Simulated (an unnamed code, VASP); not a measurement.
## Cross-check of AlH3 (Pnnm (measured, COD) AlH3, size series) between VASP and the unnamed code

Wanted: the spread between two codes on one cell, functional and k mesh. The cell is taken from a series of runs on this material, whose earlier steps may have relaxed, scaled, displaced or heated it; both programs get it as it stands.

Method: plane waves, with VASP 6.6.1 beside it; PBE, in the unnamed code.

## (1) Set-up

The cell holds 192 atoms: 48 Al and 144 H. Cell: a = 10.761 Å, b = 14.711 Å, c = 11.550 Å, α = 90.0°, β = 90.0°, γ = 90.0°. It derives from AlH3 (Pnnm (measured, COD)), repeated 2×2×2. As first built, before any earlier steps moved the atoms or strained the cell (in the runner's words): Pnnm (measured, COD) AlH3 (cell 5.381, 7.356, 5.775, 90, 90, 90), 2 x 2 x 2 conventional cells; ideal positions.

## (2) VASP: single point, PBE

A single point takes one fixed geometry, so differences don't come from the geometry; what else differs is listed under the comparison.

Lines of VASP's logs that name or quote its potential files are left out.

The input, INCAR:

```
SYSTEM = AlH3
PREC = Accurate
ENCUT = 500
EDIFF = 1E-06
NELM = 120
ISMEAR = 0
SIGMA = 0.01
LREAL = Auto
ALGO = Normal
GGA = PE
NBANDS = 278
LORBIT = 11
LWAVE = .FALSE.
LCHARG = .FALSE.
ISIF = 2
LASPH = .TRUE.
GGA_COMPAT = .FALSE.
EFERMI = MIDGAP
```

The input, POSCAR:

```
AlH3
1.0
   10.7612000000      0.0000000000      0.0000000000
    0.0000000000     14.7110000000      0.0000000000
    0.0000000000      0.0000000000     11.5502000000
Al H
48 144
Direct
    0.0000000000      0.0000000000      0.2500000000
    0.2500000000      0.2500000000      0.0000000000
    0.3944220000      0.0432970000      0.0000000000
    0.1055780000      0.4567030000      0.0000000000
    0.3555780000      0.2932970000      0.2500000000
    0.1444220000      0.2067030000      0.2500000000
    0.0000000000      0.0000000000      0.7500000000
    0.2500000000      0.2500000000      0.5000000000
    0.3944220000      0.0432970000      0.5000000000
    0.1055780000      0.4567030000      0.5000000000
    0.3555780000      0.2932970000      0.7500000000
    0.1444220000      0.2067030000      0.7500000000
    0.0000000000      0.5000000000      0.2500000000
    0.2500000000      0.7500000000      0.0000000000
    0.3944220000      0.5432970000      0.0000000000
    0.1055780000      0.9567030000      0.0000000000
    0.3555780000      0.7932970000      0.2500000000
    0.1444220000      0.7067030000      0.2500000000
    0.0000000000      0.5000000000      0.7500000000
    0.2500000000      0.7500000000      0.5000000000
    0.3944220000      0.5432970000      0.5000000000
    0.1055780000      0.9567030000      0.5000000000
    0.3555780000      0.7932970000      0.7500000000
    0.1444220000      0.7067030000      0.7500000000
    0.5000000000      0.0000000000      0.2500000000
    0.7500000000      0.2500000000      0.0000000000
    0.8944220000      0.0432970000      0.0000000000
    0.6055780000      0.4567030000      0.0000000000
    0.8555780000      0.2932970000      0.2500000000
    0.6444220000      0.2067030000      0.2500000000
[... 156 atom lines left out ...]
    0.6997110000      0.8197340000      0.7500000000
    0.8002890000      0.6802660000      0.7500000000
    0.8383060000      0.6512760000      0.5000000000
    0.6616940000      0.8487240000      0.5000000000
    0.9116940000      0.9012760000      0.7500000000
    0.5883060000      0.5987240000      0.7500000000
```

The input, KPOINTS:

```
Automatic mesh
0
Gamma
1 1 1
0 0 0
```

The projector-augmented-wave data sets are Al and H (PBE family, release 64).

Command:

```bash
export OMP_NUM_THREADS=3
mpirun -np 1 vasp_gam
```

What it wrote:

```text
[banner, memory and clock lines left out]
running    1 mpi-ranks, on    1 nodes
[...]
Offloading initialized ...    1 GPUs detected
[...]
LDA part: xc-table for (Slater+PW92), standard interpolation
 POSCAR, INCAR and KPOINTS ok, starting setup
[...]
entering main loop
       N       E                     dE             d eps       ncg     rms          rms(c)
DAV:   1     0.998566354184E+03    0.99857E+03   -0.11304E+05   556   0.863E+02
DAV:   2    -0.481457882916E+03   -0.14800E+04   -0.12628E+04   824   0.164E+02
DAV:   3    -0.696240175657E+03   -0.21478E+03   -0.21025E+03   672   0.559E+01
DAV:   4    -0.702492180589E+03   -0.62520E+01   -0.62408E+01   688   0.102E+01
[...]
DAV:  13    -0.666229145860E+03    0.41769E-06   -0.68627E-05   672   0.137E-02    0.950E-03
DAV:  14    -0.666229150721E+03   -0.48611E-05   -0.12983E-05   624   0.539E-03    0.485E-03
DAV:  15    -0.666229151107E+03   -0.38575E-06   -0.72660E-07   520   0.158E-03
   1 F= -.66622915E+03 E0= -.66622915E+03  d E =0.000000E+00
```

From OUTCAR (step 2):

```text
  FREE ENERGIE OF THE ION-ELECTRON SYSTEM (eV)
  ---------------------------------------------------
  free  energy   TOTEN  =      -666.2291511072 eV

  energy  without entropy=     -666.2291511072  energy(sigma->0) =     -666.22915111
```

The run ends at a pressure of 1.07 GPa, with forces up to 0.023 eV/Å.

## (3) the unnamed code: single point, PBE

The unnamed code runs on its default PAW (the set named soft_2) files.

The same cell, functional and mesh now go to the unnamed code, which takes its cutoff from its data sets.

The input, input.yaml:

```yaml
crystal:
  lattice:
    - [10.7612, 0.0, 0.0]
    - [0.0, 14.711, 0.0]
    - [0.0, 0.0, 11.5502]
  atoms:
    - { symbol: Al, position: [5.440556565644829e-19, -4.66767300596484e-20, 0.24999999999999997] }
    - { symbol: Al, position: [0.25, 0.25, -5.8667932832630664e-21] }
    - { symbol: Al, position: [0.39442202623204264, 0.04329704808638985, -5.8667932832629415e-21] }
    - { symbol: Al, position: [0.10557797376795736, 0.45670295191361016, -5.86679328326285e-21] }
    - { symbol: Al, position: [0.35557797376795736, 0.2932970480863899, 0.24999999999999997] }
    - { symbol: Al, position: [0.14442202623204264, 0.20670295191361018, 0.24999999999999997] }
    - { symbol: H, position: [5.440556565644835e-19, 0.25, 0.24999999999999997] }
    - { symbol: H, position: [0.25, -4.66767300596484e-20, -5.866793283262971e-21] }
    - { symbol: H, position: [0.398179546499244, 0.04281149246663226, 0.14929127826277586] }
    - { symbol: H, position: [0.10182045350075604, 0.45718850753336776, 0.14929127826277586] }
    - { symbol: H, position: [0.351820453500756, 0.29281149246663224, 0.10070872173722412] }
    - { symbol: H, position: [0.14817954649924395, 0.20718850753336776, 0.10070872173722412] }
    - { symbol: H, position: [0.10182045350075604, 0.45718850753336776, 0.3507087217372241] }
    - { symbol: H, position: [0.398179546499244, 0.04281149246663226, 0.3507087217372241] }
    - { symbol: H, position: [0.14817954649924395, 0.20718850753336776, 0.3992912782627758] }
    - { symbol: H, position: [0.351820453500756, 0.29281149246663224, 0.3992912782627758] }
    - { symbol: H, position: [0.05028852704751965, 0.06973449360421682, -5.866793283263201e-21] }
    - { symbol: H, position: [0.44971147295248026, 0.43026550639578315, -5.8667932832628355e-21] }
    - { symbol: H, position: [0.19971147295248037, 0.31973449360421685, 0.24999999999999997] }
    - { symbol: H, position: [0.3002885270475196, 0.18026550639578315, 0.24999999999999997] }
    - { symbol: H, position: [0.338306336002536, 0.15127647993591428, -5.866793283262971e-21] }
    - { symbol: H, position: [0.16169366399746396, 0.34872352006408575, -5.866793283262938e-21] }
    - { symbol: H, position: [0.41169366399746393, 0.4012764799359143, 0.24999999999999997] }
    - { symbol: H, position: [0.08830633600253603, 0.0987235200640857, 0.24999999999999997] }
    - { symbol: Al, position: [5.440556565644825e-19, -4.6676730059648554e-20, 0.7499999999999999] }
    - { symbol: Al, position: [0.25, 0.25, 0.49999999999999994] }
    - { symbol: Al, position: [0.39442202623204264, 0.04329704808638985, 0.49999999999999994] }
    - { symbol: Al, position: [0.10557797376795736, 0.45670295191361016, 0.49999999999999994] }
    - { symbol: Al, position: [0.35557797376795736, 0.2932970480863899, 0.7499999999999999] }
    - { symbol: Al, position: [0.14442202623204264, 0.20670295191361018, 0.7499999999999999] }
    - { symbol: H, position: [5.440556565644829e-19, 0.25, 0.7499999999999999] }
    - { symbol: H, position: [0.25, -4.667673005964757e-20, 0.49999999999999994] }
    - { symbol: H, position: [0.398179546499244, 0.04281149246663226, 0.6492912782627758] }
    - { symbol: H, position: [0.10182045350075604, 0.45718850753336776, 0.6492912782627758] }
    - { symbol: H, position: [0.351820453500756, 0.29281149246663224, 0.600708721737224] }
    - { symbol: H, position: [0.14817954649924395, 0.20718850753336776, 0.600708721737224] }
    - { symbol: H, position: [0.10182045350075604, 0.45718850753336776, 0.850708721737224] }
    - { symbol: H, position: [0.398179546499244, 0.04281149246663226, 0.850708721737224] }
    - { symbol: H, position: [0.14817954649924395, 0.20718850753336776, 0.8992912782627757] }
    - { symbol: H, position: [0.351820453500756, 0.29281149246663224, 0.8992912782627757] }
    - { symbol: H, position: [0.05028852704751965, 0.06973449360421682, 0.49999999999999994] }
    - { symbol: H, position: [0.44971147295248026, 0.43026550639578315, 0.49999999999999994] }
    - { symbol: H, position: [0.19971147295248037, 0.31973449360421685, 0.7499999999999999] }
    - { symbol: H, position: [0.3002885270475196, 0.18026550639578315, 0.7499999999999999] }
    - { symbol: H, position: [0.33830633600253607, 0.15127647993591428, 0.49999999999999994] }
    - { symbol: H, position: [0.16169366399746396, 0.34872352006408575, 0.49999999999999994] }
    - { symbol: H, position: [0.41169366399746393, 0.4012764799359143, 0.7499999999999999] }
    - { symbol: H, position: [0.08830633600253604, 0.0987235200640857, 0.7499999999999999] }
    - { symbol: Al, position: [5.44055656564485e-19, 0.49999999999999994, 0.24999999999999997] }
    - { symbol: Al, position: [0.25, 0.75, -5.866793283263017e-21] }
    - { symbol: Al, position: [0.39442202623204264, 0.5432970480863898, -5.8667932832629874e-21] }
    - { symbol: Al, position: [0.10557797376795736, 0.9567029519136102, -5.866793283263129e-21] }
[... 34 lines left out ...]
    - { symbol: H, position: [0.398179546499244, 0.5428114924666323, 0.850708721737224] }
    - { symbol: H, position: [0.14817954649924395, 0.7071885075333677, 0.8992912782627757] }
    - { symbol: H, position: [0.351820453500756, 0.7928114924666323, 0.8992912782627757] }
    - { symbol: H, position: [0.05028852704751965, 0.5697344936042168, 0.49999999999999994] }
    - { symbol: H, position: [0.44971147295248026, 0.9302655063957833, 0.49999999999999994] }
    - { symbol: H, position: [0.19971147295248037, 0.8197344936042168, 0.7499999999999999] }
    - { symbol: H, position: [0.3002885270475196, 0.6802655063957832, 0.7499999999999999] }
    - { symbol: H, position: [0.338306336002536, 0.6512764799359144, 0.49999999999999994] }
    - { symbol: H, position: [0.16169366399746396, 0.8487235200640857, 0.49999999999999994] }
    - { symbol: H, position: [0.41169366399746393, 0.9012764799359143, 0.7499999999999999] }
    - { symbol: H, position: [0.08830633600253604, 0.5987235200640859, 0.7499999999999999] }
    - { symbol: Al, position: [0.49999999999999994, -4.6676730059648554e-20, 0.24999999999999997] }
    - { symbol: Al, position: [0.75, 0.25, -5.8667932832629874e-21] }
    - { symbol: Al, position: [0.8944220262320428, 0.04329704808638985, -5.866793283263211e-21] }
    - { symbol: Al, position: [0.6055779737679574, 0.45670295191361016, -5.866793283263196e-21] }
    - { symbol: Al, position: [0.8555779737679573, 0.2932970480863899, 0.24999999999999997] }
    - { symbol: Al, position: [0.6444220262320427, 0.20670295191361018, 0.24999999999999997] }
    - { symbol: H, position: [0.49999999999999994, 0.25, 0.24999999999999997] }
    - { symbol: H, position: [0.75, -4.667673005964841e-20, -5.866793283263069e-21] }
    - { symbol: H, position: [0.8981795464992441, 0.04281149246663226, 0.14929127826277586] }
    - { symbol: H, position: [0.6018204535007561, 0.45718850753336776, 0.14929127826277586] }
    - { symbol: H, position: [0.8518204535007562, 0.29281149246663224, 0.10070872173722412] }
    - { symbol: H, position: [0.6481795464992439, 0.20718850753336776, 0.10070872173722412] }
    - { symbol: H, position: [0.6018204535007561, 0.45718850753336776, 0.3507087217372241] }
    - { symbol: H, position: [0.8981795464992441, 0.04281149246663226, 0.3507087217372241] }
    - { symbol: H, position: [0.6481795464992439, 0.20718850753336776, 0.3992912782627758] }
    - { symbol: H, position: [0.8518204535007562, 0.29281149246663224, 0.3992912782627758] }
    - { symbol: H, position: [0.5502885270475198, 0.06973449360421682, -5.8667932832628294e-21] }
    - { symbol: H, position: [0.9497114729524806, 0.43026550639578315, -5.866793283262833e-21] }
    - { symbol: H, position: [0.6997114729524804, 0.31973449360421685, 0.24999999999999997] }
    - { symbol: H, position: [0.8002885270475196, 0.18026550639578315, 0.24999999999999997] }
    - { symbol: H, position: [0.8383063360025359, 0.15127647993591428, -5.866793283263015e-21] }
    - { symbol: H, position: [0.6616936639974641, 0.34872352006408575, -5.866793283263144e-21] }
    - { symbol: H, position: [0.911693663997464, 0.4012764799359143, 0.24999999999999997] }
    - { symbol: H, position: [0.588306336002536, 0.0987235200640857, 0.24999999999999997] }
    - { symbol: Al, position: [0.49999999999999994, -4.6676730059648434e-20, 0.7499999999999999] }
    - { symbol: Al, position: [0.75, 0.25, 0.49999999999999994] }
    - { symbol: Al, position: [0.8944220262320428, 0.04329704808638985, 0.49999999999999994] }
    - { symbol: Al, position: [0.6055779737679574, 0.45670295191361016, 0.49999999999999994] }
    - { symbol: Al, position: [0.8555779737679573, 0.2932970480863899, 0.7499999999999999] }
    - { symbol: Al, position: [0.6444220262320427, 0.20670295191361018, 0.7499999999999999] }
    - { symbol: H, position: [0.49999999999999994, 0.25, 0.7499999999999999] }
    - { symbol: H, position: [0.75, -4.6676730059647176e-20, 0.49999999999999994] }
    - { symbol: H, position: [0.8981795464992441, 0.04281149246663226, 0.6492912782627758] }
    - { symbol: H, position: [0.6018204535007561, 0.45718850753336776, 0.6492912782627758] }
    - { symbol: H, position: [0.8518204535007562, 0.29281149246663224, 0.600708721737224] }
    - { symbol: H, position: [0.6481795464992439, 0.20718850753336776, 0.600708721737224] }
    - { symbol: H, position: [0.6018204535007561, 0.45718850753336776, 0.850708721737224] }
    - { symbol: H, position: [0.8981795464992441, 0.04281149246663226, 0.850708721737224] }
    - { symbol: H, position: [0.6481795464992439, 0.20718850753336776, 0.8992912782627757] }
    - { symbol: H, position: [0.8518204535007562, 0.29281149246663224, 0.8992912782627757] }
    - { symbol: H, position: [0.5502885270475198, 0.06973449360421682, 0.49999999999999994] }
    - { symbol: H, position: [0.9497114729524806, 0.43026550639578315, 0.49999999999999994] }
    - { symbol: H, position: [0.6997114729524804, 0.31973449360421685, 0.7499999999999999] }
    - { symbol: H, position: [0.8002885270475196, 0.18026550639578318, 0.7499999999999999] }
    - { symbol: H, position: [0.8383063360025359, 0.15127647993591428, 0.49999999999999994] }
    - { symbol: H, position: [0.6616936639974641, 0.34872352006408575, 0.49999999999999994] }
    - { symbol: H, position: [0.911693663997464, 0.4012764799359143, 0.7499999999999999] }
    - { symbol: H, position: [0.588306336002536, 0.0987235200640857, 0.7499999999999999] }
    - { symbol: Al, position: [0.49999999999999994, 0.49999999999999994, 0.24999999999999997] }
    - { symbol: Al, position: [0.75, 0.75, -5.866793283263372e-21] }
    - { symbol: Al, position: [0.8944220262320428, 0.5432970480863898, -5.866793283263133e-21] }
    - { symbol: Al, position: [0.6055779737679574, 0.9567029519136102, -5.866793283263184e-21] }
    - { symbol: Al, position: [0.8555779737679573, 0.7932970480863898, 0.24999999999999997] }
    - { symbol: Al, position: [0.6444220262320427, 0.7067029519136104, 0.24999999999999997] }
    - { symbol: H, position: [0.49999999999999994, 0.75, 0.24999999999999997] }
    - { symbol: H, position: [0.75, 0.49999999999999994, -5.8667932832631085e-21] }
    - { symbol: H, position: [0.8981795464992441, 0.5428114924666323, 0.14929127826277586] }
    - { symbol: H, position: [0.6018204535007561, 0.9571885075333677, 0.14929127826277586] }
    - { symbol: H, position: [0.8518204535007562, 0.7928114924666323, 0.10070872173722412] }
    - { symbol: H, position: [0.6481795464992439, 0.7071885075333677, 0.10070872173722412] }
    - { symbol: H, position: [0.6018204535007561, 0.9571885075333677, 0.3507087217372241] }
    - { symbol: H, position: [0.8981795464992441, 0.5428114924666323, 0.3507087217372241] }
    - { symbol: H, position: [0.6481795464992439, 0.7071885075333677, 0.3992912782627758] }
    - { symbol: H, position: [0.8518204535007562, 0.7928114924666323, 0.3992912782627758] }
    - { symbol: H, position: [0.5502885270475198, 0.5697344936042168, -5.866793283263052e-21] }
    - { symbol: H, position: [0.9497114729524806, 0.9302655063957833, -5.866793283263144e-21] }
    - { symbol: H, position: [0.6997114729524804, 0.8197344936042168, 0.24999999999999997] }
    - { symbol: H, position: [0.8002885270475196, 0.6802655063957832, 0.24999999999999997] }
    - { symbol: H, position: [0.8383063360025359, 0.6512764799359144, -5.866793283262931e-21] }
    - { symbol: H, position: [0.6616936639974641, 0.8487235200640857, -5.8667932832630416e-21] }
    - { symbol: H, position: [0.911693663997464, 0.9012764799359143, 0.24999999999999997] }
    - { symbol: H, position: [0.588306336002536, 0.5987235200640859, 0.24999999999999997] }
    - { symbol: Al, position: [0.49999999999999994, 0.49999999999999994, 0.7499999999999999] }
    - { symbol: Al, position: [0.75, 0.75, 0.49999999999999994] }
    - { symbol: Al, position: [0.8944220262320428, 0.5432970480863898, 0.49999999999999994] }
    - { symbol: Al, position: [0.6055779737679574, 0.9567029519136102, 0.49999999999999994] }
    - { symbol: Al, position: [0.8555779737679573, 0.7932970480863898, 0.7499999999999999] }
    - { symbol: Al, position: [0.6444220262320427, 0.7067029519136104, 0.7499999999999999] }
    - { symbol: H, position: [0.49999999999999994, 0.75, 0.7499999999999999] }
    - { symbol: H, position: [0.75, 0.49999999999999994, 0.49999999999999994] }
    - { symbol: H, position: [0.8981795464992441, 0.5428114924666323, 0.6492912782627758] }
    - { symbol: H, position: [0.6018204535007561, 0.9571885075333677, 0.6492912782627758] }
    - { symbol: H, position: [0.8518204535007562, 0.7928114924666323, 0.600708721737224] }
    - { symbol: H, position: [0.6481795464992439, 0.7071885075333677, 0.600708721737224] }
    - { symbol: H, position: [0.6018204535007561, 0.9571885075333677, 0.850708721737224] }
    - { symbol: H, position: [0.8981795464992441, 0.5428114924666323, 0.850708721737224] }
    - { symbol: H, position: [0.6481795464992439, 0.7071885075333677, 0.8992912782627757] }
    - { symbol: H, position: [0.8518204535007562, 0.7928114924666323, 0.8992912782627757] }
    - { symbol: H, position: [0.5502885270475198, 0.5697344936042168, 0.49999999999999994] }
    - { symbol: H, position: [0.9497114729524806, 0.9302655063957833, 0.49999999999999994] }
    - { symbol: H, position: [0.6997114729524804, 0.8197344936042168, 0.7499999999999999] }
    - { symbol: H, position: [0.8002885270475196, 0.6802655063957832, 0.7499999999999999] }
    - { symbol: H, position: [0.8383063360025359, 0.6512764799359144, 0.49999999999999994] }
    - { symbol: H, position: [0.6616936639974641, 0.8487235200640857, 0.49999999999999994] }
    - { symbol: H, position: [0.911693663997464, 0.9012764799359143, 0.7499999999999999] }
    - { symbol: H, position: [0.588306336002536, 0.5987235200640859, 0.7499999999999999] }
kpoints:
  mp_grid:
    grid: [1, 1, 1]
hamiltonian:
  xc: pbe
scf:
  occupations:
    method: fixed
output:
  forces: true
  stress: true
  eigenvalues: true
```

Command:

```bash
python workflow.py
```

This run, without the script's others, took 9 s on 4 threads of Arm Neoverse V1, shared host.

## (4) Differences

Known differences besides the potentials themselves: fixed occupations in the unnamed code, narrow Gaussian smearing in VASP; the unnamed code takes its cutoff from its data sets, VASP runs at 500 eV. Total energies have different zeros and are not compared.

Compared:

```csv
quantity,unnamed code,VASP,difference
pressure (GPa),1.31,1.07,+0.24
gap on the k mesh (eV),3.416,3.406,+0.011
```

The largest component of a force difference here is 6 meV/Å. A gap on the mesh is an upper bound, since the band edges may lie between its points.

## (5) Outcome

```json
{
 "difference in gap on the k mesh (single point, PBE)": "0.011 eV"
}
```

In words: The difference in gap on the k mesh is 0.011 eV (single point, PBE), within the 0.08 eV picked in this series as the mark of a large difference. Such differences can come from data sets, numerical settings and the points named under the comparisons, not from the functional's error against experiment.

[Lines on the potential files, build, host, timing and source positions are cut from VASP's logs without a mark.]

[Logs are printed without paths, hosts, clocks, repeated set-up lines and the standing remarks that a program may print on its own settings, such as how far it seeks lower states.]

[Hosts, paths, dates, database ids (printed as entryN), source tags and the programs' standing remarks are cut or masked in the printed files.]

[VASP runs that did not converge can be left out without a line of their own.]
